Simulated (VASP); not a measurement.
# SnO2 (Fm-3m) in VASP: a series of runs, part 2 of 2

VASP 6.6.1. The steps go on from the part before.

## Step 3: Mossbauer, PBE, non-collinear spin, spin-orbit coupling

Contents of INCAR:

```
SYSTEM = SnO2
GGA = PE
PREC = Accurate
ENCUT = 600
EDIFF = 1E-7
LREAL = .FALSE.
LASPH = .TRUE.
ALGO = Normal
NELM = 120
LWAVE = .FALSE.
LCHARG = .FALSE.
ISMEAR = 0
SIGMA = 0.02
KPAR = 2
LEFG = .TRUE.
QUAD_EFG = -132 -25.58
LSORBIT = .TRUE.
MAGMOM = 9*0
GGA_COMPAT = .FALSE.
```

Contents of KPOINTS:

```
k-points
0
Gamma
  8 8 8
```

Contents of POSCAR:

```
SnO2
1.0
    0.0000000000      2.5741500000      2.5741500000
    2.5741500000      0.0000000000      2.5741500000
    2.5741500000      2.5741500000      0.0000000000
Sn O
1 2
Direct
    0.0000000000      0.0000000000      0.0000000000
    0.7500000000      0.7500000000      0.7500000000
    0.2500000000      0.2500000000      0.2500000000
```

Potentials or basis: VASP PAW PBE potentials, release 64 (Sn_d, O).

The run is started by

```sh
cat potpaw_PBE.64/Sn_d/POTCAR potpaw_PBE.64/O/POTCAR > POTCAR
mpirun -np 2 vasp_ncl > vasp.out
```

OUTCAR:

```text
SYSTEM = SnO2
   GGA = PE
   PREC = Accurate
   ENCUT = 600
   EDIFF = 1E-7
   LREAL = .FALSE.
   LASPH = .TRUE.
   NELM = 120
   ISMEAR = 0
   LSORBIT = .TRUE.

 ion  position               nearest neighbor table
   1  0.000  0.000  0.000-   2 2.23   3 2.23   2 2.23   2 2.23   2 2.23   3 2.23   3 2.23   3 2.23

   2  0.750  0.750  0.750-   1 2.23   1 2.23   1 2.23   1 2.23
   3  0.250  0.250  0.250-   1 2.23   1 2.23   1 2.23   1 2.23

  LATTYP: Found a face centered cubic cell.
 ALAT       =     5.1483000000

  Lattice vectors:

 A1 = (   0.0000000000,   2.5741500000,   2.5741500000)
 A2 = (   2.5741500000,   0.0000000000,   2.5741500000)
 A3 = (   2.5741500000,   2.5741500000,   0.0000000000)

Analysis of symmetry for initial positions (statically):
=====================================================================
 Subroutine PRICEL returns:
 Original cell was already a primitive cell.

 Routine SETGRP: Setting up the symmetry group for a
 face centered cubic supercell.

 Subroutine GETGRP returns: Found 48 space group operations
 (whereof 48 operations were pure point group operations)
 out of a pool of 48 trial point group operations.

The static configuration has the point symmetry O_h .

Analysis of symmetry for dynamics (positions and initial velocities):
=====================================================================
 Subroutine PRICEL returns:
 Original cell was already a primitive cell.

 Routine SETGRP: Setting up the symmetry group for a
 face centered cubic supercell.

 Subroutine GETGRP returns: Found 48 space group operations
 (whereof 48 operations were pure point group operations)
 out of a pool of 48 trial point group operations.

The dynamic configuration has the point symmetry O_h .

Analysis of structural, dynamic, and magnetic symmetry:
=====================================================================
 Subroutine PRICEL returns:
 Original cell was already a primitive cell.

 Routine SETGRP: Setting up the symmetry group for a
 face centered cubic supercell.

 Subroutine GETGRP returns: Found 48 space group operations
 (whereof 48 operations were pure point group operations)
 out of a pool of 48 trial point group operations.

The overall configuration has the point symmetry O_h .

 Subroutine INISYM returns: Found 48 space group operations
 (whereof 48 operations are pure point group operations),
 and found     1 'primitive' translations

----------------------------------------------------------------------------------------

                                     Primitive cell

  volume of cell :      34.1139
[... 155 lines left out ...]
 cond. band min:       8.5976255923   @ k =   0.1250   0.0000   0.0000
 fundamental gap:      1.2559642606
 Fermi energy:         7.3553856639

 k-point     1 :       0.0000    0.0000    0.0000
  band No.  band energies     occupation
      1     -13.7820      1.00000
      2     -13.7820      1.00000
      3     -13.7820      1.00000
      4     -13.7820      1.00000
      5     -12.8087      1.00000
      6     -12.8087      1.00000
[... 877 lines left out ...]
     33      18.0659      0.00000
     34      18.0659      0.00000

 [... further k-points ...]

------------------------ aborting loop because EDIFF is reached ----------------------------------------

  FORCE on cell =-STRESS in cart. coord.  units (eV):
  Direction    XX          YY          ZZ          XY          YZ          ZX
  --------------------------------------------------------------------------------------
  -------------------------------------------------------------------------------------
  Total       -0.0276000     -0.0276000     -0.0276000      0.0000000     -0.0000000      0.0000000
  in kB       -1.2962462     -1.2962462     -1.2962462      0.0000000     -0.0000000      0.0000000
  external PRESSURE =      -1.2962462 kB  Pullay stress =       0.0000000 kB

 VOLUME and BASIS-vectors are now :
 -----------------------------------------------------------------------------
  energy-cutoff  :      600.00
  volume of cell :       34.11
      direct lattice vectors                 reciprocal lattice vectors
     0.000000000  2.574150000  2.574150000    -0.194238875  0.194238875  0.194238875
     2.574150000  0.000000000  2.574150000     0.194238875 -0.194238875  0.194238875
     2.574150000  2.574150000  0.000000000     0.194238875  0.194238875 -0.194238875

 POSITION                                       TOTAL-FORCE (eV/Angst)
 -----------------------------------------------------------------------------------
      0.00000      0.00000      0.00000        -0.000000      0.000000      0.000000
      3.86123      3.86123      3.86123         0.000000     -0.000000      0.000000
      1.28707      1.28707      1.28707         0.000000      0.000000     -0.000000
 -----------------------------------------------------------------------------------
    total drift:                                0.000000      0.000000      0.000000

  FREE ENERGIE OF THE ION-ELECTRON SYSTEM (eV)
  ---------------------------------------------------
  free  energy   TOTEN  =       -17.9572634729 eV

  energy  without entropy=      -17.9571799910  energy(sigma->0) =      -17.95722173

 Electric field gradients (V/A^2)
---------------------------------------------------------------------
 ion       V_xx      V_yy      V_zz      V_xy      V_xz      V_yz
---------------------------------------------------------------------
   1      -0.000     0.000     0.000    -0.001    -0.001    -0.001
   2       0.000     0.000    -0.000    -0.001    -0.001    -0.001
   3       0.000     0.000    -0.000    -0.001    -0.001    -0.001
---------------------------------------------------------------------

 Electric field gradients after diagonalization (V/A^2)
 (convention: |V_zz| > |V_xx| > |V_yy|)
----------------------------------------------------------------------
 ion       V_xx      V_yy      V_zz     asymmetry (V_yy - V_xx)/ V_zz
----------------------------------------------------------------------
   1       0.001     0.001    -0.002       0.000
   2       0.001     0.001    -0.002       0.000
   3       0.001     0.001    -0.002       0.000
----------------------------------------------------------------------

           NMR quadrupolar parameters

 Cq : quadrupolar parameter    Cq=e*Q*V_zz/h
 eta: asymmetry parameters     (V_yy - V_xx)/ V_zz
 Q  : nuclear electric quadrupole moment in mb (millibarn)
----------------------------------------------------------------------
 ion       Cq(MHz)       eta       Q (mb)
----------------------------------------------------------------------
   1       0.001       0.000    -132.000
   2       0.000       0.000     -25.580
   3       0.000       0.000     -25.580
----------------------------------------------------------------------

 Spin-Orbit-Coupling matrix elements

 Ion:    1  E_soc:     -0.0709814
 l=   1
     0.0000000    -0.0061448    -0.0061448
    -0.0061448     0.0000000    -0.0061448
    -0.0061448    -0.0061448     0.0000000
 l=   2
     0.0000000    -0.0010981     0.0000000    -0.0010981    -0.0045873
    -0.0010981     0.0000000    -0.0034405    -0.0010981    -0.0011468
     0.0000000    -0.0034405     0.0000000    -0.0034405     0.0000000
    -0.0010981    -0.0010981    -0.0034405     0.0000000    -0.0011468
    -0.0045873    -0.0011468     0.0000000    -0.0011468     0.0000000
 l=   3
     0.0000000     0.0000000     0.0000000     0.0000000     0.0000000     0.0000000     0.0000000
     0.0000000     0.0000000     0.0000000     0.0000000     0.0000000     0.0000000     0.0000000
     0.0000000     0.0000000     0.0000000     0.0000000     0.0000000     0.0000000     0.0000000
     0.0000000     0.0000000     0.0000000     0.0000000     0.0000000     0.0000000     0.0000000
[... 29 lines left out ...]
 l=   2
     0.0000000     0.0000000     0.0000000     0.0000000     0.0000000
     0.0000000     0.0000000     0.0000000     0.0000000     0.0000000
     0.0000000     0.0000000     0.0000000     0.0000000     0.0000000
     0.0000000     0.0000000     0.0000000     0.0000000     0.0000000
     0.0000000     0.0000000     0.0000000     0.0000000     0.0000000
 l=   3
     0.0000000     0.0000000     0.0000000     0.0000000     0.0000000     0.0000000     0.0000000
     0.0000000     0.0000000     0.0000000     0.0000000     0.0000000     0.0000000     0.0000000
     0.0000000     0.0000000     0.0000000     0.0000000     0.0000000     0.0000000     0.0000000
     0.0000000     0.0000000     0.0000000     0.0000000     0.0000000     0.0000000     0.0000000
     0.0000000     0.0000000     0.0000000     0.0000000     0.0000000     0.0000000     0.0000000
     0.0000000     0.0000000     0.0000000     0.0000000     0.0000000     0.0000000     0.0000000
     0.0000000     0.0000000     0.0000000     0.0000000     0.0000000     0.0000000     0.0000000

=======================================================================

 ========================================================
```

OSZICAR:

```text
N       E                     dE             d eps       ncg     rms          rms(c)
DAV:   1     0.331874429313E+03    0.33187E+03   -0.14026E+04  2152   0.268E+03
DAV:   2     0.343273443282E+02   -0.29755E+03   -0.28185E+03  2068   0.669E+02
DAV:   3    -0.182479977472E+02   -0.52575E+02   -0.51366E+02  2208   0.223E+02
DAV:   4    -0.209986817181E+02   -0.27507E+01   -0.27277E+01  2260   0.545E+01
DAV:   5    -0.210732044075E+02   -0.74523E-01   -0.74421E-01  2528   0.937E+00    0.107E+01
DAV:   6    -0.179314824029E+02    0.31417E+01   -0.94467E+00  3040   0.703E+01    0.384E+00
DAV:   7    -0.179709377620E+02   -0.39455E-01   -0.87103E-01  2138   0.774E+00    0.196E+00
DAV:   8    -0.179611246152E+02    0.98131E-02   -0.10282E-01  2760   0.413E+00    0.495E-01
DAV:   9    -0.179565865907E+02    0.45380E-02   -0.18305E-02  2930   0.258E+00    0.189E-01
DAV:  10    -0.179569838815E+02   -0.39729E-03   -0.19125E-03  2104   0.370E-01    0.887E-02
DAV:  11    -0.179572624448E+02   -0.27856E-03   -0.38127E-04  2218   0.342E-01    0.147E-02
DAV:  12    -0.179572610435E+02    0.14013E-05   -0.42723E-05  2820   0.132E-01    0.565E-03
DAV:  13    -0.179572633723E+02   -0.23288E-05   -0.70479E-06  2266   0.268E-02    0.481E-03
DAV:  14    -0.179572632674E+02    0.10489E-06   -0.11556E-06  2346   0.190E-02    0.159E-03
DAV:  15    -0.179572633952E+02   -0.12784E-06   -0.51858E-07  2430   0.127E-02    0.108E-03
DAV:  16    -0.179572634729E+02   -0.77663E-07   -0.87992E-08  1324   0.328E-03
   1 F= -.17957263E+02 E0= -.17957222E+02  d E =-.834819E-04  mag=    -0.0000     0.0000    -0.0000
```

stdout:

```text
POSCAR found type information on POSCAR SnO
 POSCAR found :  2 types and       3 ions
 scaLAPACK will be used
 LDA part: xc-table for (Slater+PW92), standard interpolation
 POSCAR, INCAR and KPOINTS ok, starting setup
 FFT: planning ... GRIDC
 FFT: planning ... GRID_SOFT
 FFT: planning ... GRID
 WAVECAR not read
 entering main loop
ion   1

ion   2

ion   3
```

It took 34 s on 2 MPI ranks of Intel Xeon 6975P-C (Granite Rapids), shared host; peak memory 0.3 GiB.

What came out:

```
Free energy : -17.9573 eV
Pressure    : -0.1 GPa
Net moment  : 0.00 μB per cell
```

Electric field gradients, principal values (V/Å²):
```csv
atom,Vxx,Vyy,Vzz
1 Sn,0.001,0.001,-0.002
2 O,0.001,0.001,-0.002
3 O,0.001,0.001,-0.002
```
